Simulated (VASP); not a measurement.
# Ti2O3 (Tistarite) with r2SCAN: from relaxation to properties, part 2 of 6

Aim: relax Ti2O3 (Tistarite), then compute properties on the relaxed cell. Left out of this account: 1 further run (core levels: core levels are not valid at this level). The start is a cell from a database of measured crystal structures.

VASP 6.6.1; r2SCAN, no spin polarisation; plane waves and PAW (Ti_sv, O).

Still holding for the runs below: This run has no spin polarisation, although Ti can carry a moment. The k-mesh is coarse for a metal.

So far. Step 2 (Relaxing cell and atoms (r2SCAN)): It ends with a largest force of 0.009 eV/Å and a pressure of -0.06 GPa. The volume lies -0.6 % from that of the database's start, which holds the thermal and zero-point expansion of its experiment.

The database entry behind the starting cell differs from later determinations by our own check (about 0.2 % off), so it need not match the best structure at ambient conditions.

### 3. Single point with fields (r2SCAN)

The relaxed cell gets a fresh self-consistent run, on a basis set for its own volume, to fix the density and to check the remaining stress.

INCAR

```
SYSTEM = Ti2O3
PREC = Accurate
ENCUT = 520
EDIFF = 1E-06
NELM = 100
ISMEAR = 0
SIGMA = 0.05
LREAL = .FALSE.
ALGO = Normal
METAGGA = R2SCAN
LASPH = .TRUE.
NBANDS = 52
LORBIT = 11
LWAVE = .FALSE.
LCHARG = .TRUE.
ISIF = 2
LELF = .TRUE.
LVHAR = .TRUE.
```

POSCAR

```
Ti2O3
1.0
    2.5539796978      1.4745408660      4.5930292787
   -2.5539796978      1.4745408660      4.5930292787
    0.0000000000     -2.9490817321      4.5930292787
Ti O
4 6
Direct
    0.3442398145      0.3442398145      0.3442398145
    0.1557601855      0.1557601855      0.1557601855
    0.6557601855      0.6557601855      0.6557601855
    0.8442398145      0.8442398145      0.8442398145
    0.5645639169      0.9354360831      0.2500000000
    0.2500000000      0.5645639169      0.9354360831
    0.9354360831      0.2500000000      0.5645639169
    0.4354360831      0.0645639169      0.7500000000
    0.7500000000      0.4354360831      0.0645639169
    0.0645639169      0.7500000000      0.4354360831
```

KPOINTS

```
Automatic mesh
0
Gamma
5 5 5
0 0 0
```

The projector-augmented-wave data sets are Ti_sv and O (PBE family, release 64).

On the command line:

```console
> mpirun -np 8 vasp_std
```

What it wrote:

```text
[banner, memory and clock lines left out]
running    8 mpi-ranks, on    1 nodes
 distrk:  each k-point on    8 cores,    1 groups
 distr:  one band on    1 cores,    8 groups

 POSCAR found type information on POSCAR TiO
 POSCAR found :  2 types and      10 ions
 [... a notice as in an earlier step ...]

 [... a notice as in an earlier step ...]

 LDA part: xc-table for (None), standard interpolation
|                                                                             |
|           W    W    AA    RRRRR   N    N  II  N    N   GGGG   !!!           |
|           W    W   A  A   R    R  NN   N  II  NN   N  G    G  !!!           |
|           W    W  A    A  R    R  N N  N  II  N N  N  G       !!!           |
|           W WW W  AAAAAA  RRRRR   N  N N  II  N  N N  G  GGG   !            |
|           WW  WW  A    A  R   R   N   NN  II  N   NN  G    G                |
|           W    W  A    A  R    R  N    N  II  N    N   GGGG   !!!           |
|                                                                             |
|     The number of bands has been changed from the values supplied in        |
|     The orbitals not found in the WAVECAR file will be initialized with     |
|     random numbers, which is usually adequate. For correlated               |
|     calculations, however, you should redo the groundstate calculation.     |
|     I found NBANDS = 52. Now, NBANDS = 56.                                  |
|                                                                             |

 POSCAR, INCAR and KPOINTS ok, starting setup
 FFT: planning ... GRIDC
 FFT: planning ... GRID_SOFT
 FFT: planning ... GRID
 WAVECAR not read
 entering main loop
       N       E                     dE             d eps       ncg     rms          rms(c)
DAV:   1     0.130254833372E+04    0.13025E+04   -0.42439E+04  2184   0.188E+03
DAV:   2     0.822787833538E+02   -0.12203E+04   -0.11554E+04  2168   0.588E+02
DAV:   3    -0.145272730696E+03   -0.22755E+03   -0.22241E+03  2736   0.234E+02
DAV:   4    -0.164442648391E+03   -0.19170E+02   -0.18995E+02  3488   0.663E+01
DAV:   5    -0.165375691994E+03   -0.93304E+00   -0.93125E+00  3176   0.119E+01    0.366E+01
DAV:   6    -0.117980192853E+03    0.47395E+02   -0.92659E+01  2984   0.798E+01    0.912E+00
DAV:   7    -0.119244386334E+03   -0.12642E+01   -0.76709E+00  2824   0.127E+01    0.734E+00
DAV:   8    -0.119524482387E+03   -0.28010E+00   -0.21424E+00  2912   0.773E+00    0.279E+00
DAV:   9    -0.119392019680E+03    0.13246E+00   -0.78365E-01  3032   0.492E+00    0.862E-01
DAV:  10    -0.119397114773E+03   -0.50951E-02   -0.90989E-02  2848   0.232E+00    0.599E-01
DAV:  11    -0.119392273376E+03    0.48414E-02   -0.36855E-02  2904   0.122E+00    0.128E-01
DAV:  12    -0.119392130931E+03    0.14245E-03   -0.27591E-03  3048   0.280E-01    0.110E-01
DAV:  13    -0.119392050535E+03    0.80396E-04   -0.56967E-04  3160   0.138E-01    0.193E-02
DAV:  14    -0.119392035500E+03    0.15035E-04   -0.97949E-05  2552   0.464E-02    0.981E-03
DAV:  15    -0.119392036546E+03   -0.10461E-05   -0.56068E-06  2392   0.140E-02    0.340E-03
DAV:  16    -0.119392037615E+03   -0.10690E-05   -0.11493E-06  1512   0.755E-03    0.779E-04
DAV:  17    -0.119392038016E+03   -0.40068E-06   -0.57484E-07  1456   0.510E-03
   1 F= -.11939204E+03 E0= -.11939053E+03  d E =-.302113E-02
```

Elapsed: 55 s, on 8 MPI ranks of Intel Xeon 6975P-C (Granite Rapids), shared host; peak memory 1.2 GiB; 5.8 min of CPU time.

Parts of OUTCAR (step 3):

```text
  LATTYP: Found a trigonal (rhomboedric) cell.
 ALAT       =     5.4582965307
 COS(alpha) =     0.5621245209

 Found     19 irreducible k-points:

   k-points           NKPTS =     19   k-points in BZ     NKDIM =     19   number of bands    NBANDS=     56

   dimension x,y,z NGX =    42 NGY =   42 NGZ =   42
   dimension x,y,z NGXF=    84 NGYF=   84 NGZF=   84

   ENCUT  =  520.0 eV  38.22 Ry    6.18 a.u.  10.15 10.15 10.15*2*pi/ulx,y,z

   NELECT =      84.0000    total number of electrons

 E-fermi :   8.9958

 k-point     1 :       0.0000    0.0000    0.0000
  band No.  band energies     occupation
    ...
     39       4.4264      2.00000
     40       4.5873      2.00000
     41       7.8798      2.00000
     42       8.8893      1.99741
     43       8.8893      1.99741
     44       9.1809      0.00000
     45       9.3986      0.00000
     46       9.3986      0.00000
     47       9.4985      0.00000
     48       9.4985      0.00000
    ...

 k-point     2 :       0.2000    0.0000    0.0000
  band No.  band energies     occupation
    ...
     38       3.8952      2.00000
     39       4.2191      2.00000
     40       4.4215      2.00000
     41       7.9951      2.00000
     42       8.5772      2.00000
     43       9.0488      0.13350
     44       9.2636      0.00000
     45       9.5229      0.00000
     46       9.5557      0.00000
     47       9.6063      0.00000
    ...

  Total       -0.0829255     -0.0829255      0.0015978     -0.0000000     -0.0000000      0.0000000
  in kB       -1.2801883     -1.2801883      0.0246664     -0.0000000     -0.0000000      0.0000000
  external PRESSURE =      -0.8452367 kB  Pullay stress =       0.0000000 kB

 POSITION                                       TOTAL-FORCE (eV/Angst)
 -----------------------------------------------------------------------------------
      0.00000     -0.00000      4.74331         0.000000      0.000000     -0.000927
      0.00000     -0.00000      2.14623         0.000000     -0.000000      0.000927
      0.00000     -0.00000      9.03578         0.000000     -0.000000      0.000927
      0.00000     -0.00000     11.63285         0.000000      0.000000     -0.000927
     -0.94720      1.47454      8.03780         0.007230     -0.000000     -0.000000
     -0.80339     -1.55757      8.03780        -0.003615      0.006261     -0.000000
      1.75059      0.08303      8.03780        -0.003615     -0.006261     -0.000000
      0.94720     -1.47454      5.74129        -0.007230      0.000000     -0.000000
      0.80339      1.55757      5.74129         0.003615     -0.006261     -0.000000
     -1.75059     -0.08303      5.74129         0.003615      0.006261     -0.000000
 -----------------------------------------------------------------------------------
    total drift:                                0.000000     -0.000000      0.000000

  FREE ENERGIE OF THE ION-ELECTRON SYSTEM (eV)
  ---------------------------------------------------
  free  energy   TOTEN  =      -119.3920380158 eV

  energy  without entropy=     -119.3890168823  energy(sigma->0) =     -119.39052745

 total charge
# of ion       s       p       d       tot
------------------------------------------
    1        2.177   6.212   1.852  10.242
    2        2.177   6.212   1.852  10.242
    3        2.177   6.212   1.852  10.242
    4        2.177   6.212   1.852  10.242
    5        1.567   3.542   0.000   5.108
    6        1.567   3.542   0.000   5.108
    7        1.567   3.542   0.000   5.108
    8        1.567   3.542   0.000   5.108
    9        1.567   3.542   0.000   5.108
   10        1.567   3.542   0.000   5.108
--------------------------------------------------
tot         18.107  46.100   7.410  71.616

[... 3 parts as in an earlier step ...]

[... 7 further parts left out ...]
```

This step gave:

* SCF cycles: 17
* bands: 56
* free energy (TOTEN): -119.3920 eV
* energy at zero smearing: -119.3905 eV
* pressure: -0.08452 GPa

Valence electrons inside each PAW sphere by angular momentum. Sphere charges, by row:

| atom | s (e) | p (e) | d (e) | tot (e) |
| --- | --- | --- | --- | --- |
| Ti1 | 2.177 | 6.212 | 1.852 | 10.24 |
| Ti2 | 2.177 | 6.212 | 1.852 | 10.24 |
| Ti3 | 2.177 | 6.212 | 1.852 | 10.24 |
| Ti4 | 2.177 | 6.212 | 1.852 | 10.24 |
| O5 | 1.567 | 3.542 | 0 | 5.108 |
| O6 | 1.567 | 3.542 | 0 | 5.108 |
| O7 | 1.567 | 3.542 | 0 | 5.108 |
| O8 | 1.567 | 3.542 | 0 | 5.108 |
| O9 | 1.567 | 3.542 | 0 | 5.108 |
| O10 | 1.567 | 3.542 | 0 | 5.108 |

ELF in the ac plane of the conventional cell at fractional y = 0.000, with atoms of Ti and O within 0.2 Å of it. It is the smooth field of the valence electrons, not physical close to the nuclei.

Ten even steps from '_' (0.02) to '@' (0.92), each cell a mean:
```
____________..==**##**==..__
..__________--%%##**%%##::..
++--________--##%%##%%++::==
@@##::__....__--++**==..==@@
**==::++##**==..________::++
--::**%%**##%%==__________::
--::++%%##%%##--________..::
%%++::--**++::__......__--##
@@**::______..==####**::==%%
==::________==%%%%**%%**::--
____________--##%%##%%##::__
________......--++**++::____
____--**####++::..__________
....++%%####%%**..__________
++----######%%++..______::++
@@##::::++++==..........++@@
**==..________::**##**--::++
--..________::##%%**####--::
--..________::**%%######::::
%%++..__....__..==++++::--##
@@**::==####**::______..==%%
==::==%%####%%**..______..--
__..++%%####%%++..__________
____..==++++==........______
```
Columns run along a (5.1 Å), rows up along c (13.8 Å), edges of the conventional cell, whose origin can differ from the input's. Atoms in or near the plane, at fractional coordinates: Ti at (0.00, 0.84), Ti at (0.00, 0.66), Ti at (0.00, 0.16), Ti at (0.00, 0.34), O at (0.31, 0.75), O at (0.33, 0.42), O at (0.35, 0.08), O at (0.69, 0.25), O at (0.67, 0.58), O at (0.65, 0.92).

Electrostatic potential energy in the ac plane of the conventional cell at fractional y = 0.000, with atoms of Ti and O within 0.2 Å of it. With pseudopotentials it is smooth inside the atoms' cores, unlike the true potential.

Ten even steps from '_' (-62 eV) to '@' (2 eV), each cell a mean:
```
@@@@@@@@@@@@@@@@%%%%@@@@@@@@
%%@@@@@@@@@@@@%%--..--@@@@@@
--==##@@@@@@@@%%==--++%%**--
__..++%%@@@@@@@@@@@@@@##::__
..--##%%%%%%@@@@@@@@@@%%++::
%%%%%%--..::%%@@@@@@@@@@%%%%
**##%%++::==%%@@@@@@@@@@%%##
__::**%%@@@@@@@@@@@@@@%%==__
__..**%%@@@@@@@@@@%%%%##--__
++**%%@@@@@@@@%%--..--%%##++
@@@@@@@@@@@@@@%%==--++@@@@@@
@@@@@@@@@@@@@@@@@@@@@@@@@@@@
@@@@@@@@%%%%@@@@@@@@@@@@@@@@
%%@@@@**::..**@@@@@@@@@@@@@@
--==####----##@@@@@@@@%%**--
__..++%%@@@@@@@@@@@@@@##::__
..--##@@@@@@@@@@@@%%%%%%++::
%%%%@@@@@@@@@@@@++..::##%%%%
**##%%@@@@@@@@@@**----##%%##
__::**@@@@@@@@@@@@@@@@%%==..
__..**%%%%%%@@@@@@@@@@##--__
++**%%**....**@@@@@@@@@@##++
@@@@@@##----##@@@@@@@@@@@@@@
@@@@@@@@@@@@@@@@@@@@@@@@@@@@
```
Columns run along a (5.1 Å; values clipped at the 3rd and 97th percentile), rows up along c (13.8 Å), edges of the conventional cell, whose origin can differ from the input's. Atoms in or near the plane, at fractional coordinates: Ti at (0.00, 0.84), Ti at (0.00, 0.66), Ti at (0.00, 0.16), Ti at (0.00, 0.34), O at (0.31, 0.75), O at (0.33, 0.42), O at (0.35, 0.08), O at (0.69, 0.25), O at (0.67, 0.58), O at (0.65, 0.92).

Valence density in the ac plane of the conventional cell at fractional y = 0.000, with atoms of Ti and O within 0.2 Å of it. It is the smooth field of the valence electrons, not physical close to the nuclei.

Ten even steps from '0' (0 e/Å³) to '9' (12 e/Å³), each cell a mean:
```
00000000000000
00000000352000
21000000232002
94000000000027
41000000000003
00025310000000
00023200000000
63000000000015
83000000000016
10000000352001
00000000232000
00000000000000
00000000000000
00014410000000
21013310000002
94000000000027
41000000000013
00000000254100
00000000133100
62000000000015
83000000000016
10014410000001
00013310000000
00000000000000
```
Columns run along a (5.1 Å), rows up along c (13.8 Å), edges of the conventional cell, whose origin can differ from the input's. Atoms in or near the plane, at fractional coordinates: Ti at (0.00, 0.84), Ti at (0.00, 0.66), Ti at (0.00, 0.16), Ti at (0.00, 0.34), O at (0.31, 0.75), O at (0.33, 0.42), O at (0.35, 0.08), O at (0.69, 0.25), O at (0.67, 0.58), O at (0.65, 0.92).

In this run the pressure is -0.08 GPa, small enough to go on.

(Continued in part 3 of 6.)

[Lines on the potential files, build, host, timing and source positions are cut from VASP's logs without a mark.]

[Logs are printed without paths, hosts, clocks, repeated set-up lines and the standing remarks that a program may print on its own settings, such as how far it seeks lower states.]

[Hosts, paths, dates, database ids (printed as entryN), source tags and the programs' standing remarks are cut or masked in the printed files.]

[A measured line is paired with the nearest computed mode of its activity, which favours agreement.]

[In band tables of VASP the shares of atoms and orbitals are scaled to a sum of 1 inside the atoms' spheres.]
